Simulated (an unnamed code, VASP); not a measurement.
## TiP (P6_3/mmc): VASP beside the unnamed code

Wanted: the spread between two codes on one cell, functional and k mesh. The cell is taken from a series of runs on this material, whose earlier steps may have relaxed, scaled, displaced or heated it; both programs get it as it stands.

Calculated with the unnamed code; plane waves, with VASP 6.6.1 beside it; r2SCAN.

## Step 1: The starting structure

Symmetry: P6_3/mmc, No. 194, hexagonal system. Conventional cell: a = 3.499 Å, b = 3.499 Å, c = 11.682 Å, α = 90.00°, β = 90.00°, γ = 120.00°. Nearest to Ti lie 6 P at 2.44 to 2.55 Å. P has 6 Ti at 2.55 Å nearest. Nearest to P lie 6 Ti at 2.44 Å. Farther neighbours are not listed.

Coordinates:

```cif
data_structure
_symmetry_space_group_name_H-M 'P6_3/mmc'
_symmetry_Int_Tables_number 194
_cell_length_a 3.4991
_cell_length_b 3.4991
_cell_length_c 11.6818
_cell_angle_alpha 90.000
_cell_angle_beta 90.000
_cell_angle_gamma 120.000
_cell_volume 123.87
loop_
_atom_site_label
_atom_site_type_symbol
_atom_site_symmetry_multiplicity
_atom_site_Wyckoff_symbol
_atom_site_fract_x
_atom_site_fract_y
_atom_site_fract_z
_atom_site_occupancy
Ti1 Ti 4 f 0.33333 0.66667 0.38348 1
P1 P 2 d 0.66667 0.33333 0.25000 1
P2 P 2 a 0.00000 0.00000 0.50000 1
```

## Step 2: unnamed code: relaxation of cell and atoms, r2SCAN

The unnamed code runs on its PAW soft_1 files.

The relaxed volume is the usual yardstick between codes: in a stiff, nearly cubic crystal its relative difference is about their pressure difference at one cell divided by the bulk modulus.

The input, input.yaml:

```yaml
crystal:
  lattice:
    - [3.4991435, 0.0, 0.0]
    - [-1.7495718, 3.0303472, 0.0]
    - [0.0, 0.0, 11.6818402]
  atoms:
    - { symbol: Ti, position: [0.33333333, 0.66666667, 0.38348482] }
    - { symbol: Ti, position: [0.66666667, 0.33333333, 0.88348482] }
    - { symbol: Ti, position: [0.66666667, 0.33333333, 0.61651518] }
    - { symbol: Ti, position: [0.33333333, 0.66666667, 0.11651518] }
    - { symbol: P, position: [0.66666667, 0.33333333, 0.25] }
    - { symbol: P, position: [0.33333333, 0.66666667, 0.75] }
    - { symbol: P, position: [0.0, 0.0, 0.5] }
    - { symbol: P, position: [0.0, 0.0, 0.0] }
basis:
  ecutwfc: 500
  xc_grid: 2
hamiltonian:
  xc: r2scan
  pseudopotentials: { kind: paw, paw: { folder: soft_1 } }
kpoints:
  mp_grid: { grid: [13, 13, 4] }
scf:
  occupations: { method: fermi_dirac, width: 0.05 }
  max_iter: 150
output:
  forces: true
  stress: true
relax:
  f_tol: 0.01
  max_steps: 60
  cell: {}
checkpoint:
  write: "../r2scan.run"
  compress: false
  write_wavefunctions: false
  write_every: 100000
```

The run is started by

```bash
> dft run input.yaml --threads 4 --pin off --max-ram 6594MiB --backend cpu --events-out ev --progress --plain --runs-dir out
```

Numbers of over 12 decimals in the logs are rounded to 6 here.

Log:

```text
Engine: dft, x86_64-unknown-linux-gnu
Pseudopotentials: kind: paw
Pseudopotential: Ti, paw, valence charge 12, recommended cutoff 500 eV (meta_gga), soft_1/Ti.paw
Pseudopotential: P, paw, valence charge 5, recommended cutoff 500 eV (meta_gga), soft_1/P.paw
Functional definition: r2SCAN
  parameter k0 = 0.174
  parameter k1 = 0.065
  parameter a1 = 4.9479
  exchange = r2scan_x(k0 = k0, k1 = k1, a1 = a1)
  correlation = r2scan_c
Crystal: 8 atoms, lattice volume = 123.870 Å³
Basis set: ecut = 500 eV, 3151 PW (Γ), exchange–correlation on 54×54×180 points (8 copies of the dense FFT grid, shifted against one another)
Bands: 42, of which v1, the nominal top of the filled ones, is band 34 counted from 1 (33 counted from 0)
Symmetry: 24 space group operations
Space group: P63/mmc (ITA 194), of the structure as read, at distance tolerance 5.0e-5 Å
k-points: 63 of 676
Non-local potential: Ti, projectors of the file, l = 0: 3, l = 1: 2, l = 2: 3, l = 3: 1
Non-local potential: P, projectors of the file, l = 0: 2, l = 1: 2, l = 2: 1
PAW form: soft (Blöchl's): semilocal exchange-correlation on the pseudo side does not see the compensation charge
PAW frozen core: Ti, regenerated for the run's functional (the file was generated under x = pbe(κ = 0.804, μ = 0.219515), c = pbe(β = 0.066725))
PAW frozen core: P, regenerated for the run's functional (the file was generated under x = pbe(κ = 0.804, μ = 0.219515), c = pbe(β = 0.066725))
PAW one-centre angular grid: Ti, 590 points (default); XC on 160 Gauss nodes
PAW one-centre angular grid: P, 302 points (default); XC on 160 Gauss nodes
Initial density: superposition of atomic densities (chi_scale 0.1, normalization cell, long waves kept (reshape's long-wave potential 0.01 eV rms))
Initial wavefunctions: pseudopotential atomic-orbital guess
Functional: x = r2scan, c = r2scan; τ floored in thin density (d = 2e-4 eV/Å³)
SCF iter   1: F=—  HF=-13064.605740 eV  |F-HF|=—  |Δ(HF+E_count)|=         —  Δρ=4.47e-2  dr2=2.57e0  dr2_τ=2.03e-1  ethr=3.10e-3  ⟨swp⟩=6.3  Hψ=10698  notcnv=0
preconditioner: auto → Kerker (q_TF=auto, 2.469 Å⁻¹)  [metal: Δε(μ)=0.029 eV  Ē_g=6.749 eV  σ=0.050 eV  W_gap=0.14  n_scr=38 (ndim 8)  ℏωp=20.0 eV  f_vac=0.000  D(μ)=3.05/eV (n_scr^D=12)]
SCF iter   2: F=—  HF=-13064.634000 eV  |F-HF|=—  |Δ(HF+E_count)|=   2.83e-2  Δρ=1.89e-2  dr2=4.14e-1  dr2_τ=1.61e-2  ethr=3.10e-3  ⟨swp⟩=4.1  Hψ=5726  notcnv=0  defer=37
SCF iter   3: F=—  HF=-13064.700660 eV  |F-HF|=—  |Δ(HF+E_count)|=   6.67e-2  Δρ=1.00e-2  dr2=1.22e-1  dr2_τ=4.45e-3  ethr=6.09e-4  ⟨swp⟩=2.4  Hψ=3351  notcnv=0  defer=37
SCF iter   4: F=—  HF=-13064.745445 eV  |F-HF|=—  |Δ(HF+E_count)|=   4.48e-2  Δρ=1.86e-3  dr2=7.48e-3  dr2_τ=9.08e-5  ethr=1.80e-4  ⟨swp⟩=2.4  Hψ=4161  notcnv=0  defer=37
SCF iter   5: F=—  HF=-13064.747824 eV  |F-HF|=—  |Δ(HF+E_count)|=   2.38e-3  Δρ=6.44e-4  dr2=5.99e-4  dr2_τ=3.50e-5  ethr=1.10e-5  ⟨swp⟩=2.0  Hψ=3604  notcnv=0  defer=37
SCF iter   6: F=—  HF=-13064.748051 eV  |F-HF|=—  |Δ(HF+E_count)|=   2.27e-4  Δρ=1.23e-4  dr2=3.41e-5  dr2_τ=3.02e-6  ethr=8.81e-7  ⟨swp⟩=2.0  Hψ=3757  notcnv=0  defer=37
SCF iter   7: F=—  HF=-13064.748056 eV  |F-HF|=—  |Δ(HF+E_count)|=   4.70e-6  Δρ=4.67e-5  dr2=5.44e-6  dr2_τ=1.20e-7  ethr=5.02e-8  ⟨swp⟩=2.3  Hψ=3938  notcnv=0  defer=37
SCF iter   8: F=—  HF=-13064.748056 eV  |F-HF|=—  |Δ(HF+E_count)|=   6.35e-7  Δρ=1.24e-5  dr2=3.79e-7  dr2_τ=1.74e-8  ethr=8.01e-9  ⟨swp⟩=2.0  Hψ=3712  notcnv=0  defer=37
SCF iter   9: F=-13064.748057 eV  HF=-13064.748057 eV  |F-HF|=9.90e-9  |Δ(HF+E_count)|=   1.23e-7  Δρ=2.84e-6  dr2=1.07e-8  dr2_τ=7.48e-10  ethr=1.47e-10  ⟨swp⟩=5.7  Hψ=9193  notcnv=0
SCF 1 converged in 9 iterations: F = -13064.748057 eV  dr2 = 1.07e-8
  greatest PAW one-centre occupation: 1.000 electrons in one spin orbital (limit 2), on the Ti atom at site 3 (counted from 0), in its partial waves of l = 0
relax step   1: F+E_penalty+E_count = -13064.74805659 eV  Δ(F+E_penalty+E_count) = +0.000e0 eV  max|allowed force component| = 8.021e-3 eV/Å  Δτ_max = 0.0000 Å  P = -0.054 GPa  Ω = 123.870 Å³  (9 SCF iters, dr2 threshold 1.00e-7 eV, accepted)
[...]
relax step   2: F+E_penalty+E_count = -13064.74809273 eV  Δ(F+E_penalty+E_count) = -3.614e-5 eV  max|allowed force component| = 4.715e-4 eV/Å  Δτ_max = 0.0003 Å  P = -0.018 GPa  Ω = 123.824 Å³  energy of the carried Pulay correction = +2.286e-5 eV  (6 SCF iters, dr2 threshold 2.42e-8 eV, accepted)
[...]
relax step   3: F+E_penalty+E_count = -13064.74812533 eV  Δ(F+E_penalty+E_count) = -3.260e-5 eV  max|allowed force component| = 1.244e-3 eV/Å  Δτ_max = 0.0000 Å  P = -0.003 GPa  Ω = 123.819 Å³  energy of the carried Pulay correction = +2.387e-5 eV  (4 SCF iters, dr2 threshold 3.02e-8 eV, accepted)
[...]
relax step   4: F+E_penalty+E_count = -13064.74810467 eV  Δ(F+E_penalty+E_count) = +2.066e-5 eV  max|allowed force component| = 1.216e-3 eV/Å  Δτ_max = 0.0000 Å  P = -0.003 GPa  Ω = 123.819 Å³  stress off target by 4.72e-3 GPa  SCF on the basis re-selected at this cell (its energy is not comparable with the rows above)  (5 SCF iters)
basis re-selected at this cell: Δ(F+E_penalty+E_count) = +2.066e-5 eV, ΔP = -0.000 GPa vs the last step (what re-selecting the basis moved, of the pressure what is left beyond the Pulay correction that the steps carried, after the strain that the cell walked since its last selection, with what the two solves' SCF thresholds leave and, on support functions, any second-order correction that the steps lacked; it is no m [...]
SCF converged after 5 iterations
Free energy (F): -13064.748105 eV
Harris-Foulkes:  -13064.748105 eV  (|F-HF|=1.46e-11)
Internal energy: -13064.718528 eV  (E = F + TS)
E sigma→0 (E₀):  -13064.733316 eV
Entropy (-TS):   -0.029577 eV (-3.697 meV/atom)
Fermi energy:    12.647450 eV
--- Per-component energies (eV) ---
  E_band       = -640.459560
  E_kinetic    = 1408.144901
  E_local      = -4079.006670  (includes V_loc(G=0)·N_el)
  E_nonlocal   = 365.690554
  E_hartree    = 1636.333407
  E_xc         = -729.094231
  E_vxc        = -915.575744  (∫ρ·V_xc dr)
  E_paw        = -6466.033967  (= ΣΔE_a)
  E_vpaw       = -745.448719  (= ΣTr[D̂ρ^β])
  E_aug_tail   = -0.000096  (compensation charges beyond the density's cutoff)
  E_vtau       = 53.069058  (kinetic-family band-sum trace: ∫τ·v_τ [+ j·A + Jᵃ·Aᵃ] dr)
  E_ewald      = -5199.375232
  E_core_change = -1.377194  (= ΣΔE_core)
  E_smearing   = -0.029577  (= −TS)
  E_closure    = -0.000000  (closes the sum)
  Σ components = -13064.748105   (vs F -13064.748105, Δ=0.00e0)
--- Forces (eV/Å), atoms counted from 1 ---
  atom   1  Ti     0.00000000     0.00000000     0.00121608
  atom   2  Ti    -0.00000000    -0.00000000     0.00121608
  atom   3  Ti    -0.00000000    -0.00000000    -0.00121608
  atom   4  Ti     0.00000000     0.00000000    -0.00121608
  atom   5  P     -0.00000000    -0.00000000     0.00000000
  atom   6  P      0.00000000     0.00000000     0.00000000
  atom   7  P     -0.00000000     0.00000000     0.00000000
  atom   8  P     -0.00000000     0.00000000     0.00000000
  max |Σ_I F_I| component: 9.25e-18 eV/Å
--- Stress (GPa, compression-positive) ---
       -0.002165       0.000000       0.000000
        0.000000      -0.002165       0.000000
        0.000000       0.000000      -0.004724
  P = ⅓ Tr σ = -0.0030 GPa (-0.030 kbar)
--- Relaxed structure (3 steps of the walk, 3 accepted, 1 SCFs on fresh bases) ---
  F+E_penalty+E_count = -13064.74810467 eV   max|allowed force component| = 1.216e-3 eV/Å   (the final SCF, on the basis selected at the relaxed cell)
  cell:  # Å, volume = 123.8187 Å³
    - [3.497617, 2.8854923207662993e-8, 0.0]
    - [-1.748809, 3.029026, 0.0]
    - [0.0, 0.0, 11.687218]
  atoms:
    - { symbol: Ti, position: [0.333333, 0.666667, 0.383511] }
    - { symbol: Ti, position: [0.666667, 0.333333, 0.883511] }
    - { symbol: Ti, position: [0.666667, 0.333333, 0.616489] }
    - { symbol: Ti, position: [0.333333, 0.666667, 0.116489] }
    - { symbol: P, position: [0.666667, 0.333333, 0.250000] }
    - { symbol: P, position: [0.333333, 0.666667, 0.750000] }
    - { symbol: P, position: [0, 0, 0.500000] }
    - { symbol: P, position: [0, 0, 0] }
```

The job ended after 19 s (4 threads of Intel Xeon Platinum 8581C at 2.30GHz (Emerald Rapids), shared host; peak memory 0.78 GiB).

Reading the cycles: dr2 is the Hartree energy of the density residual (eV), the measure of convergence; HF is the Harris–Foulkes estimate of the energy, which meets the free energy F at convergence.

[end of part 1 of 2]

[Lines on the potential files, build, host, timing and source positions are cut from VASP's logs without a mark.]

[Logs are printed without paths, hosts, clocks, repeated set-up lines and the standing remarks that a program may print on its own settings, such as how far it seeks lower states.]

[Hosts, paths, dates, database ids (printed as entryN), source tags and the programs' standing remarks are cut or masked in the printed files.]

[VASP runs that did not converge can be left out without a line of their own.]
